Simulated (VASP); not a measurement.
# A VASP study of BaSn5 (r2SCAN): structure first, properties next

Aim: relax BaSn5 with r2SCAN, compute its properties on that cell and hold them against experiment. The steps: full relaxation (r2SCAN), density, ELF and potential (r2SCAN), bands along the symmetry lines (r2SCAN), density of states (r2SCAN), zone-centre phonons (r2SCAN), bands along the symmetry lines (r2SCAN + SOC) and self-consistent run (r2SCAN), changed input. The start is a computed cell from the Materials Project.

Calculated with VASP 6.6.1; r2SCAN; plane waves and PAW (Ba_sv, Sn_d), in the first sound run; inputs show where later runs differ.

**Measured values to reproduce.**

“Nontrivial topological states in BaSn5 superconductor probed by de Haas-van Alphen quantum oscillations” (2022, arxiv:2202.12091) reports for BaSn5, hexagonal, by single-crystal X-ray diffraction (Sn self-flux grown single crystal, 300 K): lattice constant a (a = b) 5.37 Å; lattice constant c 7.097 Å.

### 1. The starting structure

Before any relaxation, the start is as follows. The structure is hexagonal, space group P6/mmm (No. 191). The conventional cell has a = 5.387 Å, b = 5.387 Å, c = 7.313 Å, α = 90.00°, β = 90.00°, γ = 120.00°. Ba has 14 Sn at 3.66 to 3.79 Å nearest. Nearest to Sn lie 7 Sn at 2.98 to 3.45 Å and 3 Ba at 3.79 Å. Nearest to Sn lie 12 Sn at 3.45 Å and 2 Ba at 3.66 Å. Farther neighbours are not listed.

As a file:

```
Ba Sn
1.0
     5.38735    0.00000    0.00000
    -2.69367    4.66558    0.00000
     0.00000    0.00000    7.31306
Ba Sn
1 5
Direct
  0.00000 0.00000 0.50000
  0.66667 0.33333 0.79599
  0.00000 0.00000 0.00000
  0.66667 0.33333 0.20401
  0.33333 0.66667 0.20401
  0.33333 0.66667 0.79599
```

### 2. Full relaxation (r2SCAN)

Properties are meant for the cell that this level of theory prefers, so cell and atoms are relaxed first (ISIF = 3) until forces and stress are small; EDIFFG sets the threshold. r2SCAN adds the kinetic-energy density, costs more than a GGA and is run with LASPH.

The input, INCAR:

```
SYSTEM = BaSn5
PREC = Accurate
ENCUT = 400
EDIFF = 1E-06
NELM = 100
ISMEAR = 1
SIGMA = 0.2
LREAL = .FALSE.
ALGO = Normal
METAGGA = R2SCAN
LASPH = .TRUE.
NBANDS = 49
LORBIT = 11
LWAVE = .FALSE.
LCHARG = .FALSE.
KPAR = 4
IBRION = 2
NSW = 60
ISIF = 3
EDIFFG = -0.01
```

The input, POSCAR:

```
BaSn5
1.0
    5.3873463238      0.0000000000      0.0000000000
   -2.6936731619      4.6655787754      0.0000000000
    0.0000000000      0.0000000000      7.3130572600
Ba Sn
1 5
Direct
    0.0000000000      0.0000000000      0.5000000000
    0.6666666700      0.3333333300      0.7959949600
    0.0000000000      0.0000000000      0.0000000000
    0.6666666700      0.3333333300      0.2040050400
    0.3333333300      0.6666666700      0.2040050400
    0.3333333300      0.6666666700      0.7959949600
```

The input, KPOINTS:

```
Automatic mesh
0
Gamma
6 6 4
0 0 0
```

Potentials, in the order of the species: Ba_sv and Sn_d (PBE family, release 64).

The run is started by

```console
mpirun -np 4 vasp_std
```

Output:

```text
[banner, memory and clock lines left out]
running    4 mpi-ranks, on    1 nodes
 distrk:  each k-point on    1 cores,    4 groups
 distr:  one band on    1 cores,    1 groups

 POSCAR found type information on POSCAR BaSn
 POSCAR found :  2 types and       6 ions
|                                                                             |
|               ----> ADVICE to this user running VASP <----                  |
|                                                                             |
|     You enforced a specific xc type in the INCAR file but a different       |
|     [... a line on the potential file left out ...]
|     I HOPE YOU KNOW WHAT YOU ARE DOING!                                     |
|                                                                             |

 LDA part: xc-table for (None), standard interpolation
 POSCAR, INCAR and KPOINTS ok, starting setup
 FFT: planning ... GRIDC
 FFT: planning ... GRID_SOFT
 FFT: planning ... GRID
 WAVECAR not read
 entering main loop
       N       E                     dE             d eps       ncg     rms          rms(c)
DAV:   1     0.723116509766E+03    0.72312E+03   -0.33991E+04  2162   0.206E+03
DAV:   2    -0.303616497469E+02   -0.75348E+03   -0.73295E+03  2082   0.586E+02
DAV:   3    -0.156806371289E+03   -0.12644E+03   -0.12276E+03  2528   0.211E+02
DAV:   4    -0.164322486958E+03   -0.75161E+01   -0.74130E+01  2562   0.547E+01
DAV:   5    -0.164707287980E+03   -0.38480E+00   -0.38420E+00  3073   0.105E+01    0.684E+00
DAV:   6    -0.151669394881E+03    0.13038E+02   -0.42070E+00  2588   0.196E+01    0.337E+00
DAV:   7    -0.151700056973E+03   -0.30662E-01   -0.24099E-01  2611   0.236E+00    0.169E+00
DAV:   8    -0.151709540147E+03   -0.94832E-02   -0.45288E-02  2781   0.136E+00    0.159E-01
DAV:   9    -0.151709527540E+03    0.12607E-04   -0.67354E-03  2585   0.684E-01    0.109E-01
DAV:  10    -0.151709742636E+03   -0.21510E-03   -0.11100E-03  2627   0.308E-01    0.475E-02
DAV:  11    -0.151709807757E+03   -0.65121E-04   -0.11797E-04  2564   0.121E-01    0.179E-02
DAV:  12    -0.151709814458E+03   -0.67001E-05   -0.27800E-05  2772   0.448E-02    0.613E-03
DAV:  13    -0.151709815883E+03   -0.14253E-05   -0.60630E-06  2447   0.223E-02    0.226E-03
DAV:  14    -0.151709815244E+03    0.63845E-06   -0.37224E-07  1323   0.512E-03
   1 F= -.15170982E+03 E0= -.15170951E+03  d E =-.151710E+03
 curvature:   0.00 expect dE= 0.000E+00 dE for cont linesearch  0.000E+00
 trial: gam= 0.00000 g(F)=  0.836E-02 g(S)=  0.409E-01 ort = 0.000E+00 (trialstep = 0.100E+01)
 search vector abs. value=  0.493E-01
 bond charge predicted
       N       E                     dE             d eps       ncg     rms          rms(c)
DAV:   1    -0.151902392146E+03   -0.19258E+00   -0.79484E+00  2260   0.148E+01    0.231E+00
DAV:   2    -0.151798399258E+03    0.10399E+00   -0.44515E-01  2437   0.534E+00    0.140E+00
DAV:   3    -0.151732087930E+03    0.66311E-01   -0.12019E-01  2768   0.290E+00    0.236E-01
DAV:   4    -0.151735317562E+03   -0.32296E-02   -0.34648E-02  2175   0.139E+00    0.136E-01
DAV:   5    -0.151735359593E+03   -0.42032E-04   -0.10025E-03  3145   0.218E-01    0.933E-02
DAV:   6    -0.151735381621E+03   -0.22028E-04   -0.82891E-05  2781   0.930E-02    0.209E-02
DAV:   7    -0.151735385923E+03   -0.43024E-05   -0.15609E-05  2618   0.423E-02    0.490E-03
DAV:   8    -0.151735385946E+03   -0.22364E-07   -0.22060E-06  1745   0.155E-02
   2 F= -.15173539E+03 E0= -.15173373E+03  d E =-.255707E-01
[...]
3 F= -.15173539E+03 E0= -.15173374E+03  d E =-.255712E-01
 curvature:  -0.49 expect dE=-0.109E-03 dE for cont linesearch -0.309E-06
 ZBRENT: accuracy reached
 trial: gam= 0.00092 g(F)=  0.746E-05 g(S)=  0.214E-03 ort = 0.176E-03 (trialstep = 0.999E+00)
 search vector abs. value=  0.221E-03
 bond charge predicted
       N       E                     dE             d eps       ncg     rms          rms(c)
DAV:   1    -0.151739328177E+03   -0.39416E-02   -0.96106E-02  2535   0.314E+00    0.339E-01
DAV:   2    -0.151736316094E+03    0.30121E-02   -0.61636E-03  2478   0.776E-01    0.155E-01
DAV:   3    -0.151735549149E+03    0.76694E-03   -0.25866E-03  2702   0.488E-01    0.257E-02
DAV:   4    -0.151735501894E+03    0.47255E-04   -0.13996E-04  2825   0.946E-02    0.106E-02
DAV:   5    -0.151735496778E+03    0.51154E-05   -0.90854E-06  2609   0.252E-02    0.849E-03
DAV:   6    -0.151735492309E+03    0.44690E-05   -0.16351E-06  1625   0.908E-03    0.284E-03
DAV:   7    -0.151735489828E+03    0.24817E-05   -0.73961E-07  1139   0.704E-03    0.812E-04
DAV:   8    -0.151735489386E+03    0.44177E-06   -0.21891E-07  1073   0.531E-03
   4 F= -.15173549E+03 E0= -.15173379E+03  d E =-.102912E-03
 trial-energy change:   -0.000103  1 .order   -0.000091   -0.000221    0.000040
 step:   0.8769(harm=  0.8467)  dis= 0.00027  next Energy=  -151.735492 (dE=-0.105E-03)
 reached required accuracy - stopping structural energy minimisation
```

The job ended after 2.5 min (4 MPI ranks of Intel Xeon 6975P-C (Granite Rapids), shared host; peak memory 1.3 GiB; 8.9 min of CPU time).

The logs omit lines about the potential files and the build; timing stands in the text.

Parts of OUTCAR (step 2):

```text
ion  position               nearest neighbor table
   1  0.000  0.000  0.500-   3 3.66   3 3.66   4 3.79   5 3.79   6 3.79   2 3.79   2 3.79   4 3.79
                             5 3.79   6 3.79   2 3.79   4 3.79   5 3.79   6 3.79
   2  0.667  0.333  0.796-   4 2.98   6 3.11   6 3.11   6 3.11   3 3.45   3 3.45   3 3.45   1 3.79
                             1 3.79   1 3.79
   3  0.000  0.000  0.000-   2 3.45   4 3.45   5 3.45   6 3.45   2 3.45   4 3.45   5 3.45   6 3.45
                             2 3.45   4 3.45   5 3.45   6 3.45   1 3.66   1 3.66
   4  0.667  0.333  0.204-   2 2.98   5 3.11   5 3.11   5 3.11   3 3.45   3 3.45   3 3.45   1 3.79
                             1 3.79   1 3.79
   5  0.333  0.667  0.204-   6 2.98   4 3.11   4 3.11   4 3.11   3 3.45   3 3.45   3 3.45   1 3.79
                             1 3.79   1 3.79
   6  0.333  0.667  0.796-   5 2.98   2 3.11   2 3.11   2 3.11   3 3.45   3 3.45   3 3.45   1 3.79
                             1 3.79   1 3.79

  LATTYP: Found a hexagonal cell.
 ALAT       =     5.3873463238
 C/A-ratio  =     1.3574507411

 Subroutine GETGRP returns: Found 24 space group operations
 (whereof 24 operations were pure point group operations)

The static configuration has the point symmetry D_6h.

 Found     21 irreducible k-points:

   k-points           NKPTS =     21   k-points in BZ     NKDIM =     21   number of bands    NBANDS=     49

   dimension x,y,z NGX =    36 NGY =   36 NGZ =   48
   dimension x,y,z NGXF=    72 NGYF=   72 NGZF=   96

   ENCUT  =  400.0 eV  29.40 Ry    5.42 a.u.   8.79  8.79 11.93*2*pi/ulx,y,z

   NELECT =      80.0000    total number of electrons

 k-points in reciprocal lattice and weights: Automatic mesh
   0.00000000  0.00000000  0.00000000       0.007
   0.16666667  0.00000000  0.00000000       0.042
   0.33333333  0.00000000  0.00000000       0.042
   0.50000000  0.00000000  0.00000000       0.021
   0.16666667  0.16666667  0.00000000       0.042
   0.33333333  0.16666667  0.00000000       0.083
   0.33333333  0.33333333  0.00000000       0.014
   0.00000000  0.00000000  0.25000000       0.014
   0.16666667  0.00000000  0.25000000       0.083
[...]
0.33333333  0.16666667  0.50000000       0.083
   0.33333333  0.33333333  0.50000000       0.014

 average (electrostatic) potential at core
       1 -39.1930       2-105.9407       3-105.9049       4-105.9407       5-105.9407
       6-105.9407

 E-fermi :   6.4755

 k-point     1 :       0.0000    0.0000    0.0000
  band No.  band energies     occupation
    ...
     37       3.7126      2.00000
     38       4.6972      2.00000
     39       4.6972      2.00000
     40       5.6633      2.00000
     41       5.6634      2.00000
     42       6.5553      0.38034
     43       7.0997     -0.00009
     44       7.1581     -0.00002
     45       7.1581     -0.00002
     46       8.9916     -0.00000
    ...

 k-point     2 :       0.1667    0.0000    0.0000
  band No.  band energies     occupation
    ...
     37       4.3528      2.00000
     38       5.1500      2.00000
     39       5.6047      2.00000
     40       5.7373      2.00000
     41       5.7673      2.00001
     42       6.5535      0.39207
     43       7.1236     -0.00005
     44       8.0243     -0.00000
     45       8.7977     -0.00000
     46       9.2955     -0.00000
    ...

 k-point     3 :       0.3333    0.0000    0.0000
  band No.  band energies     occupation
    ...
     36       3.0861      2.00000
     37       4.5924      2.00000
     38       4.8613      2.00000
     39       5.4262      2.00000
     40       5.9831      2.00274
     41       7.0855     -0.00014
     42       8.6658     -0.00000
     43       8.8462     -0.00000
     44       9.3077     -0.00000
     45       9.5892     -0.00000
    ...

  Total       -0.0269008     -0.0269008     -0.0114000     -0.0000000      0.0000000      0.0000000
  in kB       -0.2345806     -0.2345806     -0.0994106     -0.0000000      0.0000000      0.0000000
  external PRESSURE =      -0.1895239 kB  Pullay stress =       0.0000000 kB

  energy-cutoff  :      400.00
  volume of cell :      183.73
      direct lattice vectors                 reciprocal lattice vectors
     5.426629055 -0.000000000 -0.000000000     0.184276461  0.106392065 -0.000000000
    -2.713314528  4.699598619  0.000000000     0.000000000  0.212784129 -0.000000000
    -0.000000000  0.000000000  7.204308987    -0.000000000 -0.000000000  0.138805818

 POSITION                                       TOTAL-FORCE (eV/Angst)
 -----------------------------------------------------------------------------------
      2.71331      4.69960      3.60215        -0.000000     -0.000000      0.000000
      2.71331      1.56653      5.74475         0.000000      0.000000      0.008509
      2.71331      4.69960      0.00000        -0.000000      0.000000      0.000000
      2.71331      1.56653      1.45956        -0.000000     -0.000000     -0.008509
     -0.00000      3.13307      1.45956         0.000000     -0.000000     -0.008509
     -0.00000      3.13307      5.74475        -0.000000      0.000000      0.008509
 -----------------------------------------------------------------------------------
    total drift:                               -0.000000      0.000000      0.000000

  FREE ENERGIE OF THE ION-ELECTRON SYSTEM (eV)
  ---------------------------------------------------
  free  energy   TOTEN  =      -151.7354893858 eV

  energy  without entropy=     -151.7303912996  energy(sigma->0) =     -151.73379002

 reached required accuracy - stopping structural energy minimisation

 total charge
# of ion       s       p       d       tot
------------------------------------------
    1        2.009   5.600   0.316   7.925
    2        1.199   1.088   9.964  12.250
    3        1.267   0.963   9.957  12.188
    4        1.199   1.088   9.964  12.250
    5        1.199   1.088   9.964  12.250
    6        1.199   1.088   9.964  12.250
--------------------------------------------------
tot          8.071  10.913  50.129  69.113

[... 3 further parts left out ...]
```

CONTCAR:

```
BaSn5
   1.00000000000000
     5.4266290551228344   -0.0000000000000000   -0.0000000000000000
    -2.7133145275614172    4.6995986186557124    0.0000000000000000
    -0.0000000000000000    0.0000000000000000    7.2043089874726745
  Ba              Sn
     1     5
Direct
     1.0000000000000000    1.0000000000000000    0.5000000000000000
     0.6666666699999979    0.3333333300000021    0.7974050852244332
     1.0000000000000000    1.0000000000000000    0.0000000000000000
     0.6666666699999979    0.3333333300000021    0.2025949147755667
     0.3333333300000021    0.6666666699999979    0.2025949147755667
     0.3333333300000021    0.6666666699999979    0.7974050852244332
```

The k-mesh is coarse for a metal. Harder data sets than Ba_sv exist (the GW ones), and pressures, volumes and forces can shift noticeably with them. The PAW data sets were made with PBE, which is usual practice but a small mismatch for other functionals. The run keeps the 24 symmetry operations of its start, so it cannot find a distortion of lower symmetry.

Step by step:

```csv
step,energy less that of the first step (eV),largest force (eV/Å),pressure (GPa),volume (Å³)
1,0.0000,0.2082,-0.09,183.81
2,-0.0256,0.0028,0.09,183.31
3,-0.0256,0.0062,0.08,183.32
4,-0.0257,0.0085,-0.02,183.73
```

```csv
"conventional cell, symmetrised",before,after,change
a (Å),5.387,5.427,+0.7 %
b (Å),5.387,5.427,+0.7 %
c (Å),7.313,7.204,-1.5 %
volume (Å³/atom),30.64,30.62,-0.0 %
```

The atoms that moved most (Å, as changes of fractional coordinates times the final cell):

| atom | dx | dy | dz | length |
| --- | --- | --- | --- | --- |
| Sn2 | 0.000 | 0.000 | 0.010 | 0.010 |
| Sn4 | 0.000 | 0.000 | -0.010 | 0.010 |
| Sn6 | 0.000 | 0.000 | 0.010 | 0.010 |
| Sn5 | 0.000 | 0.000 | -0.010 | 0.010 |

Final coordinates:

```xyz
6
Lattice="5.4266 0.0000 0.0000 -2.7133 4.6996 0.0000 0.0000 0.0000 7.2043" Properties=species:S:1:pos:R:3 pbc="T T T"
Ba    0.0000    0.0000    3.6022
Sn    2.7133    1.5665    5.7448
Sn    0.0000    0.0000    0.0000
Sn    2.7133    1.5665    1.4596
Sn    0.0000    3.1331    1.4596
Sn    0.0000    3.1331    5.7448
```

This step gave:

```
electrons                       : 80
bands                           : 49
irreducible k-points            : 21
symmetry operations             : 24
free energy (TOTEN)             : -151.7355 eV
energy at zero smearing         : -151.7338 eV
Fermi energy                    : 6.476 eV
pressure                        : -0.01895 GPa
metallic                        : yes
SCF cycles over all ionic steps : 34
```

It ends with a largest force of 0.009 eV/Å and a pressure of -0.02 GPa.

[end of part 1 of 5]

[Lines on the potential files, build, host, timing and source positions are cut from VASP's logs without a mark.]

[Logs are printed without paths, hosts, clocks, repeated set-up lines and the standing remarks that a program may print on its own settings, such as how far it seeks lower states.]

[Hosts, paths, dates, database ids (printed as entryN), source tags and the programs' standing remarks are cut or masked in the printed files.]

[A measured line is paired with the nearest computed mode of its activity, which favours agreement.]

[In band tables of VASP the shares of atoms and orbitals are scaled to a sum of 1 inside the atoms' spheres.]
